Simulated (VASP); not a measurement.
# GaP: NMR shieldings and orbital susceptibility, by potentials

GaP, F-43m (no. 216), 2 atoms in the cell.

| Potentials | Shielding of P (ppm) | Shielding of Ga (ppm) | Orbital susceptibility (1e-6 cm³ per mole of cells) | Time (s) |
|---|---|---|---|---|
| Ga_d_GW, P_GW | 189.9 | 1325.0 | -179.1 | 299 |
| Ga_h, P_h | 187.2 | 1314.3 | -167.4 | 242 |

Limits: The pGv and vGv forms of the susceptibility differ by more than 5 %, and the shieldings take over part of that uncertainty through the G = 0 term.

## Input of the first row

INCAR:
```
SYSTEM = GaP
GGA = PE ; PREC = Accurate
ENCUT = 650 ; EDIFF = 1E-8
LREAL = .False. ; LASPH = .True.
ALGO = Normal ; NELM = 120
LWAVE = .False. ; LCHARG = .False.
LCHIMAG = .True. ; LNMR_SYM_RED = .True.
NLSPLINE = .True. ; ISMEAR = 0
SIGMA = 0.01 ; KPAR = 2
```

KPOINTS:
```
k-points
0
Gamma
  7 7 7
```

POSCAR:
```
GaP
1.0
    0.0000000000      2.7252500000      2.7252500000
    2.7252500000      0.0000000000      2.7252500000
    2.7252500000      2.7252500000      0.0000000000
Ga P
1 1
Direct
    0.0000000000      0.0000000000      0.0000000000
    0.7500000000      0.7500000000      0.7500000000
```

Commands:
```
cat potpaw_PBE.64/Ga_d_GW/POTCAR potpaw_PBE.64/P_GW/POTCAR > POTCAR
mpirun -np 2 vasp_std > vasp.out
```

Changes of the last row against the first:
```
- cat potpaw_PBE.64/Ga_d_GW/POTCAR potpaw_PBE.64/P_GW/POTCAR > POTCAR
+ cat potpaw_PBE.64/Ga_h/POTCAR potpaw_PBE.64/P_h/POTCAR > POTCAR
```

VASP 6.6.1 took 299 s on 2 cores (Intel Xeon Platinum 8259CL @ 2.50GHz (Skylake/Cascade Lake)), a shared host.
